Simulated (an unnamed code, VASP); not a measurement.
# Cross-check of LaSe between VASP and the unnamed code

Wanted: the spread between two codes on one cell, functional and k mesh. The cell is taken from a series of VASP runs on this material, whose earlier steps may have relaxed, scaled or displaced it; both programs get it as it stands.

Program: the unnamed code. Level of theory: plane waves, with VASP 6.6.1 beside it; relaxation of cell and atoms at PBE and relaxation of cell and atoms at PBEsol, spin-orbit coupling. Results are calculated unless marked as measured.

## (1) The starting structure

Symmetry: Fm-3m, No. 225, cubic system. The conventional cell has a = 6.120 Å, b = 6.120 Å, c = 6.120 Å, α = 90.00°, β = 90.00°, γ = 90.00°. La has 6 Se at 3.06 Å nearest. Nearest to Se lie 6 La at 3.06 Å. Farther neighbours and most contacts between anions are not listed.

Structure file:

```cif
data_structure
_symmetry_space_group_name_H-M 'Fm-3m'
_symmetry_Int_Tables_number 225
_cell_length_a 6.1200
_cell_length_b 6.1200
_cell_length_c 6.1200
_cell_angle_alpha 90.000
_cell_angle_beta 90.000
_cell_angle_gamma 90.000
_cell_volume 229.22
loop_
_atom_site_label
_atom_site_type_symbol
_atom_site_symmetry_multiplicity
_atom_site_Wyckoff_symbol
_atom_site_fract_x
_atom_site_fract_y
_atom_site_fract_z
_atom_site_occupancy
La1 La 4 a 0.00000 0.00000 0.00000 1
Se1 Se 4 b 0.50000 0.00000 0.00000 1
```

## (2) the unnamed code: relaxation of cell and atoms, PBE

The unnamed code runs on its default PAW (the set named soft_2) files.

The relaxed volume is the usual yardstick between codes: its relative difference is about their pressure difference at one cell divided by the bulk modulus.

File input.yaml:

```yaml
crystal:
  lattice:
    - [0.0, 3.0600019512, 3.0600019512]
    - [3.0600019512, 0.0, 3.0600019512]
    - [3.0600019512, 3.0600019512, 0.0]
  atoms:
    - { symbol: La, position: [0.0, 0.0, 0.0] }
    - { symbol: Se, position: [0.5, 0.5, 0.5] }
hamiltonian:
  xc: pbe
  pseudopotentials: { kind: paw }
kpoints:
  mp_grid: { grid: [12, 12, 12] }
scf:
  occupations: { method: methfessel_paxton, width: 0.15 }
relax:
  f_tol: 0.01
  max_steps: 60
  cell: { stress_tol: 0.05 }
output:
  forces: true
  stress: true
```

Started as:

```console
$ dft run input.yaml --threads 4 --pin off --max-ram 9216MiB --backend cpu --events-out ev --progress --plain --runs-dir out
```

Numbers of over 12 decimals in the logs are rounded to 6 here.

Log:

```text
Engine: dft, x86_64-unknown-linux-gnu
Pseudopotentials: kind: paw
Pseudopotential: La, paw, valence charge 11, recommended cutoff 420 eV (normal), La.paw
Pseudopotential: Se, paw, valence charge 16, recommended cutoff 420 eV (normal), Se.paw
Functional definition: PBE
  parameter kappa = 0.804
  parameter beta = 0.066725
  exchange = pbe_x(kappa = kappa, mu = beta*pi^2/3)
  correlation = pbe_c(beta = beta)
Crystal: 2 atoms, lattice volume = 57.305 Å³
Basis set: ecut = 420 eV, 1139 PW (Γ), exchange–correlation on 60×60×60 points (8 copies of the dense FFT grid, shifted against one another)
Bands: 18, of which v1, the nominal top of the filled ones, is band 14 counted from 1 (13 counted from 0)
Symmetry: 48 space group operations
Space group: Fm-3m (ITA 225), of the structure as read, at distance tolerance 3.9e-5 Å
k-points: 72 of 1728
Non-local potential: La, projectors of the file, l = 0: 3, l = 1: 2, l = 2: 2, l = 3: 3
Non-local potential: Se, projectors of the file, l = 0: 2, l = 1: 2, l = 2: 3, l = 3: 1
PAW form: soft (Blöchl's): semilocal exchange-correlation on the pseudo side does not see the compensation charge
PAW one-centre angular grid: La, 590 points (default); XC on 64 Gauss nodes
PAW one-centre angular grid: Se, 590 points (default); XC on 64 Gauss nodes
Initial density: superposition of atomic densities (neutral atoms: chi_scale 0, normalization atom), corrected by the library's trained network
Initial wavefunctions: pseudopotential atomic-orbital guess
Functional: x = pbe(κ = 0.804, μ = 0.219515), c = pbe(β = 0.066725)
SCF iter   1: F=—  HF=-11723.160783 eV  |F-HF|=—  |Δ(HF+E_count)|=         —  Δρ=1.52e-3  dr2=1.26e-3  ethr=1.77e-3  ⟨swp⟩=4.0  Hψ=5038  notcnv=0
preconditioner: auto → Kerker (q_TF=auto, 2.407 Å⁻¹)  [metal: Δε(μ)=0.040 eV  Ē_g=11.559 eV  σ=0.150 eV  W_gap=0.22  n_scr=14 (ndim 8)  ℏωp=19.0 eV  f_vac=0.000  D(μ)=1.13/eV (n_scr^D=8)]
SCF iter   2: F=—  HF=-11723.159874 eV  |F-HF|=—  |Δ(HF+E_count)|=   9.09e-4  S|Δr|=    0.00e0  Δρ=7.01e-4  dr2=2.75e-4  ethr=4.67e-6  ⟨swp⟩=2.0  Hψ=2482  notcnv=0
SCF iter   3: F=—  HF=-11723.159843 eV  |F-HF|=—  |Δ(HF+E_count)|=   3.13e-5  S|Δr|=    0.00e0  Δρ=1.70e-4  dr2=2.06e-5  ethr=1.02e-6  ⟨swp⟩=2.4  Hψ=2165  notcnv=0
SCF iter   4: F=—  HF=-11723.159841 eV  |F-HF|=—  |Δ(HF+E_count)|=   1.27e-6  S|Δr|=    0.00e0  Δρ=9.33e-5  dr2=7.95e-6  ethr=7.63e-8  ⟨swp⟩=2.0  Hψ=2236  notcnv=0
SCF iter   5: F=—  HF=-11723.159842 eV  |F-HF|=—  |Δ(HF+E_count)|=   1.01e-6  S|Δr|=    0.00e0  Δρ=3.86e-5  dr2=1.08e-6  ethr=2.94e-8  ⟨swp⟩=2.0  Hψ=1611  notcnv=0
SCF iter   6: F=-11723.159843 eV  HF=-11723.159843 eV  |F-HF|=2.04e-8  |Δ(HF+E_count)|=   4.04e-7  S|Δr|=    0.00e0  Δρ=1.03e-5  dr2=8.35e-8  ethr=3.70e-10  ⟨swp⟩=3.4  Hψ=5384  notcnv=0
SCF 1 converged in 6 iterations: F = -11723.159843 eV  dr2 = 8.35e-8
  greatest PAW one-centre occupation: 1.000 electrons in one spin orbital (limit 2), on the Se atom at site 1 (counted from 0), in its partial waves of l = 2
relax step   1: F+E_penalty+E_count = -11723.15984283 eV  Δ(F+E_penalty+E_count) = +0.000e0 eV  max|allowed force component| = 2.472e-29 eV/Å  Δτ_max = 0.0000 Å  P = -0.483 GPa  Ω = 57.305 Å³  (6 SCF iters, dr2 threshold 1.00e-7 eV, accepted)
[...]
relax step   2: F+E_penalty+E_count = -11723.15996106 eV  Δ(F+E_penalty+E_count) = -1.182e-4 eV  max|allowed force component| = 4.717e-30 eV/Å  Δτ_max = 0.0000 Å  P = +0.458 GPa  Ω = 56.526 Å³  energy of the carried Pulay correction = +2.831e-5 eV  (5 SCF iters, dr2 threshold 2.00e-7 eV, accepted)
[...]
relax step   3: F+E_penalty+E_count = -11723.16047492 eV  Δ(F+E_penalty+E_count) = -5.139e-4 eV  max|allowed force component| = 6.574e-31 eV/Å  Δτ_max = 0.0000 Å  P = -0.006 GPa  Ω = 56.903 Å³  energy of the carried Pulay correction = +1.458e-5 eV  (4 SCF iters, dr2 threshold 2.00e-7 eV, accepted)
[...]
relax step   4: F+E_penalty+E_count = -11723.16045882 eV  Δ(F+E_penalty+E_count) = +1.610e-5 eV  max|allowed force component| = 3.994e-30 eV/Å  Δτ_max = 0.0000 Å  P = -0.006 GPa  Ω = 56.903 Å³  stress off target by 5.50e-3 GPa  SCF on the basis re-selected at this cell (its energy is not comparable with the rows above)  (6 SCF iters)
basis re-selected at this cell: Δ(F+E_penalty+E_count) = +1.610e-5 eV, ΔP = +0.000 GPa vs the last step (what re-selecting the basis moved, of the pressure what is left beyond the Pulay correction that the steps carried, after the strain that the cell walked since its last selection, with what the two solves' SCF thresholds leave and, on support functions, any second-order correction that the steps lacked; it is no m [...]
SCF converged after 6 iterations
Stability not checked: this state was not tested for a lower state beside it, because cold or Methfessel-Paxton smearing, or corrected tetrahedra, fill the levels in a way that the test cannot read (fill_not_monotonic; see scf.lower_state_search)
Free energy (F): -11723.160459 eV
Harris-Foulkes:  -11723.160459 eV  (|F-HF|=3.64e-12)
Internal energy: -11723.161093 eV  (E = F + TS)
E sigma→0 (E₀):  -11723.160617 eV
Entropy (-TS):   0.000635 eV (0.317 meV/atom)
Fermi energy:    11.911406 eV
--- Per-component energies (eV) ---
  E_band       = -385.117215
  E_kinetic    = 311.771394
  E_local      = -2838.786724  (includes V_loc(G=0)·N_el)
  E_nonlocal   = -499.422058
  E_hartree    = 1366.828249
  E_xc         = -244.459324
  E_vxc        = -247.063174  (∫ρ·V_xc dr)
  E_paw        = -7328.506967  (= ΣΔE_a)
  E_vpaw       = 154.727459  (= ΣTr[D̂ρ^β])
  E_aug_tail   = -0.000594  (compensation charges beyond the density's cutoff)
  E_ewald      = -2490.585070
  E_smearing   = 0.000635  (= −TS)
  E_closure    = 0.000000  (closes the sum)
  Σ components = -11723.160459   (vs F -11723.160459, Δ=0.00e0)
--- Forces (eV/Å), atoms counted from 1 ---
  atom   1  La    -0.00000000     0.00000000     0.00000000
  atom   2  Se     0.00000000    -0.00000000     0.00000000
  max |Σ_I F_I| component: 7.79e-30 eV/Å
--- Stress (GPa, compression-positive) ---
       -0.005504      -0.000000      -0.000000
       -0.000000      -0.005504       0.000000
       -0.000000      -0.000000      -0.005504
  P = ⅓ Tr σ = -0.0055 GPa (-0.055 kbar)
--- Relaxed structure (3 steps of the walk, 3 accepted, 1 SCFs on fresh bases) ---
  F+E_penalty+E_count = -11723.16045882 eV   max|allowed force component| = 3.994e-30 eV/Å   (the final SCF, on the basis selected at the relaxed cell)
  cell:  # Å, volume = 56.9026 Å³
    - [0, 3.052816, 3.052816]
    - [3.052816, 0, 3.052816]
    - [3.052816, 3.052816, 0]
  atoms:
    - { symbol: La, position: [0, 0, 0] }
    - { symbol: Se, position: [0.5, 0.5, 0.5] }
```

The job ended after 3 s (4 threads of Intel Xeon 6975P-C (Granite Rapids), shared host; peak memory 0.46 GiB).

## (3) VASP: relaxation of cell and atoms, PBE

The same cell, functional, mesh and smearing now go to VASP, with its own data sets and cutoff.

Lines of VASP's logs that name or quote its potential files are left out.

File INCAR:

```
SYSTEM = LaSe
PREC = Accurate
ENCUT = 450
EDIFF = 1E-06
NELM = 100
ISMEAR = 1
SIGMA = 0.15
LREAL = .FALSE.
ALGO = Normal
GGA = PE
NBANDS = 14
LORBIT = 11
LWAVE = .FALSE.
LCHARG = .FALSE.
KPAR = 2
IBRION = 2
NSW = 50
ISIF = 3
EDIFFG = -0.004
```

File POSCAR:

```
LaSe
1.0
    0.0000000000      3.0600019512      3.0600019512
    3.0600019512      0.0000000000      3.0600019512
    3.0600019512      3.0600019512      0.0000000000
La Se
1 1
Direct
    0.0000000000      0.0000000000      0.0000000000
    0.5000000000      0.5000000000      0.5000000000
```

File KPOINTS:

```
Automatic mesh
0
Gamma
12 12 12
0 0 0
```

PAW data sets: La and Se (PBE family, release 64).

Started as:

```console
$ mpirun -np 2 vasp_std
```

Log:

```text
[banner, memory and clock lines left out]
running    2 mpi-ranks, on    1 nodes
 distrk:  each k-point on    1 cores,    2 groups
 distr:  one band on    1 cores,    1 groups

 POSCAR found type information on POSCAR LaSe
 POSCAR found :  2 types and       2 ions
 LDA part: xc-table for (Slater+PW92), standard interpolation
 POSCAR, INCAR and KPOINTS ok, starting setup
 FFT: planning ... GRIDC
 FFT: planning ... GRID_SOFT
 FFT: planning ... GRID
 WAVECAR not read
 entering main loop
       N       E                     dE             d eps       ncg     rms          rms(c)
DAV:   1     0.144580509448E+03    0.14458E+03   -0.54398E+03  2016   0.133E+03
DAV:   2     0.305365898044E+01   -0.14153E+03   -0.13521E+03  2672   0.224E+02
DAV:   3    -0.114775779146E+02   -0.14531E+02   -0.14182E+02  2858   0.105E+02
DAV:   4    -0.124136896120E+02   -0.93611E+00   -0.77077E+00  3706   0.186E+01
DAV:   5    -0.124541151728E+02   -0.40426E-01   -0.40157E-01  2864   0.383E+00    0.335E+00
DAV:   6    -0.123758727476E+02    0.78242E-01   -0.18524E-01  2882   0.257E+00    0.216E+00
DAV:   7    -0.123782640437E+02   -0.23913E-02   -0.15566E-01  3526   0.300E+00    0.767E-01
DAV:   8    -0.123822280190E+02   -0.39640E-02   -0.21779E-02  3660   0.928E-01    0.219E-01
DAV:   9    -0.123820268815E+02    0.20114E-03   -0.29584E-03  3386   0.388E-01    0.962E-02
DAV:  10    -0.123819785514E+02    0.48330E-04   -0.24765E-04  3438   0.150E-01    0.298E-02
DAV:  11    -0.123819714299E+02    0.71215E-05   -0.34756E-04  3514   0.138E-01    0.171E-02
DAV:  12    -0.123819625076E+02    0.89223E-05   -0.68277E-05  3586   0.744E-02    0.439E-03
DAV:  13    -0.123819626345E+02   -0.12695E-06   -0.16215E-06  2348   0.107E-02
   1 F= -.12381963E+02 E0= -.12382176E+02  d E =-.123820E+02
 curvature:   0.00 expect dE= 0.000E+00 dE for cont linesearch  0.000E+00
 trial: gam= 0.00000 g(F)=  0.359E-61 g(S)=  0.309E-02 ort = 0.000E+00 (trialstep = 0.100E+01)
 search vector abs. value=  0.309E-02
 bond charge predicted
       N       E                     dE             d eps       ncg     rms          rms(c)
DAV:   1    -0.124020640944E+02   -0.20102E-01   -0.58052E-01  2730   0.709E+00    0.730E-01
DAV:   2    -0.123858491534E+02    0.16215E-01   -0.51209E-02  3346   0.303E+00    0.291E-01
DAV:   3    -0.123823486142E+02    0.35005E-02   -0.16769E-02  3406   0.110E+00    0.916E-02
DAV:   4    -0.123823478476E+02    0.76659E-06   -0.11290E-03  3570   0.305E-01    0.511E-02
DAV:   5    -0.123823813136E+02   -0.33466E-04   -0.38134E-04  3392   0.179E-01    0.355E-02
DAV:   6    -0.123823698185E+02    0.11495E-04   -0.10501E-04  3508   0.115E-01    0.842E-03
DAV:   7    -0.123823675625E+02    0.22560E-05   -0.30958E-05  3666   0.454E-02    0.325E-03
DAV:   8    -0.123823668857E+02    0.67678E-06   -0.25665E-06  2460   0.165E-02
   2 F= -.12382367E+02 E0= -.12382579E+02  d E =-.404251E-03
 trial-energy change:   -0.000404  1 .order   -0.000364   -0.003088    0.002361
 step:   0.5777(harm=  0.5667)  dis= 0.00000  next Energy=   -12.382862 (dE=-0.900E-03)
 bond charge predicted
       N       E                     dE             d eps       ncg     rms          rms(c)
DAV:   1    -0.123864595170E+02   -0.40920E-02   -0.10381E-01  2712   0.296E+00    0.315E-01
DAV:   2    -0.123834476679E+02    0.30118E-02   -0.11272E-02  3374   0.136E+00    0.116E-01
DAV:   3    -0.123828811380E+02    0.56653E-03   -0.22316E-03  3428   0.379E-01    0.324E-02
DAV:   4    -0.123828711485E+02    0.99895E-05   -0.12911E-04  3710   0.774E-02    0.242E-02
DAV:   5    -0.123828684477E+02    0.27008E-05   -0.28580E-05  3358   0.351E-02    0.552E-03
DAV:   6    -0.123828673562E+02    0.10915E-05   -0.12251E-05  3418   0.317E-02    0.182E-03
DAV:   7    -0.123828671656E+02    0.19064E-06   -0.63617E-07  2148   0.901E-03
   3 F= -.12382867E+02 E0= -.12383080E+02  d E =-.904531E-03
 curvature:  -0.28 expect dE=-0.640E-07 dE for cont linesearch -0.640E-07
 trial: gam= 0.00000 g(F)=  0.749E-61 g(S)=  0.226E-06 ort =-0.264E-04 (trialstep = 0.916E+00)
 search vector abs. value=  0.226E-06
 reached required accuracy - stopping structural energy minimisation
```

OUTCAR, selected parts (step 3):

```text
ion  position               nearest neighbor table
   1  0.000  0.000  0.000-   2 3.06   2 3.06   2 3.06   2 3.06   2 3.06   2 3.06
   2  0.500  0.500  0.500-   1 3.06   1 3.06   1 3.06   1 3.06   1 3.06   1 3.06

  LATTYP: Found a face centered cubic cell.
 ALAT       =     6.1200039024

 Subroutine GETGRP returns: Found 48 space group operations
 (whereof 48 operations were pure point group operations)

The static configuration has the point symmetry O_h .

 Found     72 irreducible k-points:

   k-points           NKPTS =     72   k-points in BZ     NKDIM =     72   number of bands    NBANDS=     14

   dimension x,y,z NGX =    30 NGY =   30 NGZ =   30
   dimension x,y,z NGXF=    60 NGYF=   60 NGZF=   60

   ENCUT  =  450.0 eV  33.07 Ry    5.75 a.u.   7.49  7.49  7.49*2*pi/ulx,y,z

   NELECT =      17.0000    total number of electrons

 k-points in reciprocal lattice and weights: Automatic mesh
   0.00000000  0.00000000  0.00000000       0.001
   0.08333333  0.00000000  0.00000000       0.005
   0.16666667  0.00000000  0.00000000       0.005
   0.25000000  0.00000000  0.00000000       0.005
   0.33333333  0.00000000  0.00000000       0.005
   0.41666667  0.00000000  0.00000000       0.005
   0.50000000  0.00000000  0.00000000       0.002
   0.08333333  0.08333333  0.00000000       0.003
   0.16666667  0.08333333  0.00000000       0.014
[...]
-0.33333333  0.50000000  0.16666667       0.007
  -0.25000000  0.50000000  0.25000000       0.003

 average (electrostatic) potential at core
       1 -96.8922       2 -51.3587

 E-fermi :   7.8599

 k-point     1 :       0.0000    0.0000    0.0000
  band No.  band energies     occupation
    ...
      4      -9.0855      2.00000
      5      -6.2607      2.00000
      6       4.8968      2.00000
      7       4.8968      2.00000
      8       4.8968      2.00000
      9       7.9719      0.04956
     10       7.9719      0.04956
     11       7.9719      0.04956
     12       8.8347     -0.00000
     13       8.8347     -0.00000
    ...

 k-point     2 :       0.0833    0.0000    0.0000
  band No.  band energies     occupation
    ...
      4      -9.0878      2.00000
      5      -6.1614      2.00000
      6       4.6136      2.00000
      7       4.7454      2.00000
      8       4.7454      2.00000
      9       7.9473      0.17598
     10       8.0644     -0.06603
     11       8.0644     -0.06603
     12       8.9826     -0.00000
     13       8.9826     -0.00000
    ...

 k-point     3 :       0.1667    0.0000    0.0000
  band No.  band energies     occupation
    ...
      4      -9.0941      2.00000
      5      -5.9102      2.00000
      6       3.9912      2.00000
      7       4.3957      2.00000
      8       4.3957      2.00000
      9       7.9384      0.23482
     10       8.3124     -0.00017
     11       8.3124     -0.00017
     12       9.2175     -0.00000
     13       9.2175     -0.00000
    ...

  Total        0.0017671      0.0017671      0.0017671     -0.0000000      0.0000000     -0.0000000
  in kB        0.0498344      0.0498344      0.0498344     -0.0000000      0.0000000     -0.0000000
  external PRESSURE =       0.0498344 kB  Pullay stress =       0.0000000 kB

  energy-cutoff  :      450.00
  volume of cell :       56.81
      direct lattice vectors                 reciprocal lattice vectors
    -0.000000000  3.051194313  3.051194313    -0.163870258  0.163870258  0.163870258
     3.051194313  0.000000000  3.051194313     0.163870258 -0.163870258  0.163870258
     3.051194313  3.051194313  0.000000000     0.163870258  0.163870258 -0.163870258

 POSITION                                       TOTAL-FORCE (eV/Angst)
 -----------------------------------------------------------------------------------
     -0.00000      0.00000      0.00000         0.000000      0.000000     -0.000000
      3.05119      3.05119      3.05119        -0.000000     -0.000000      0.000000
 -----------------------------------------------------------------------------------
    total drift:                               -0.000000      0.000000      0.000000

  FREE ENERGIE OF THE ION-ELECTRON SYSTEM (eV)
  ---------------------------------------------------
  free  energy   TOTEN  =       -12.3828671656 eV

  energy  without entropy=      -12.3835058608  energy(sigma->0) =      -12.38308006

 reached required accuracy - stopping structural energy minimisation

 total charge
# of ion       s       p       d       f       tot
--------------------------------------------------
    1        2.003   5.644   0.719   0.174   8.540
    2        1.437   2.446   0.033   0.000   3.915
--------------------------------------------------
tot          3.440   8.089   0.752   0.174  12.455

[... 3 further parts left out ...]
```

CONTCAR:

```
LaSe
   1.00000000000000
    -0.0000000000000000    3.0511943132776529    3.0511943132776529
     3.0511943132776529    0.0000000000000000    3.0511943132776529
     3.0511943132776529    3.0511943132776529    0.0000000000000000
  La              Se
     1     1
Direct
     0.0000000000000000    0.0000000000000000    0.0000000000000000
     0.5000000000000000    0.5000000000000000    0.5000000000000000
```

This run has no spin polarisation. Its electron count is odd, so without a moment it is a metal by construction. The run keeps the 48 symmetry operations of its start, so it cannot find a distortion of lower symmetry.

## (4) Comparison

Known differences besides the potentials themselves: both relaxations stop at a tolerance, which leaves soft axes loose, and VASP keeps its plane-wave basis; the data sets hold 27 valence electrons in the unnamed code (default PAW (the set named soft_2) files) and 17 in VASP; the cutoff is 420 eV in the unnamed code and 450 eV in VASP; VASP leaves aspherical gradient terms in its spheres out (LASPH is not set), the unnamed code keeps them; the unnamed code adds a Pulay correction to the stress that steers its cell, VASP none. Total energies have different zeros and are not compared.

Compared:

```tsv
quantity	unnamed code	VASP	difference
volume (Å³)	56.90	56.81	+0.16 %
edge a after relaxation, in the typed setting (Å)	4.317	4.315	+0.05 %
```

The walks stopped with -0.01 GPa left in the unnamed code and 0.00 GPa in VASP; each walk ends within a tolerance, so the volume difference is uncertain by about these residues over the bulk modulus, most in soft cells.

(Part 1 of 2 ends here.)

[Lines on the potential files, build, host, timing and source positions are cut from VASP's logs without a mark.]

[Logs are printed without paths, hosts, clocks, repeated set-up lines and the standing remarks that a program may print on its own settings, such as how far it seeks lower states.]

[Hosts, paths, dates, database ids (printed as entryN), source tags and the programs' standing remarks are cut or masked in the printed files.]
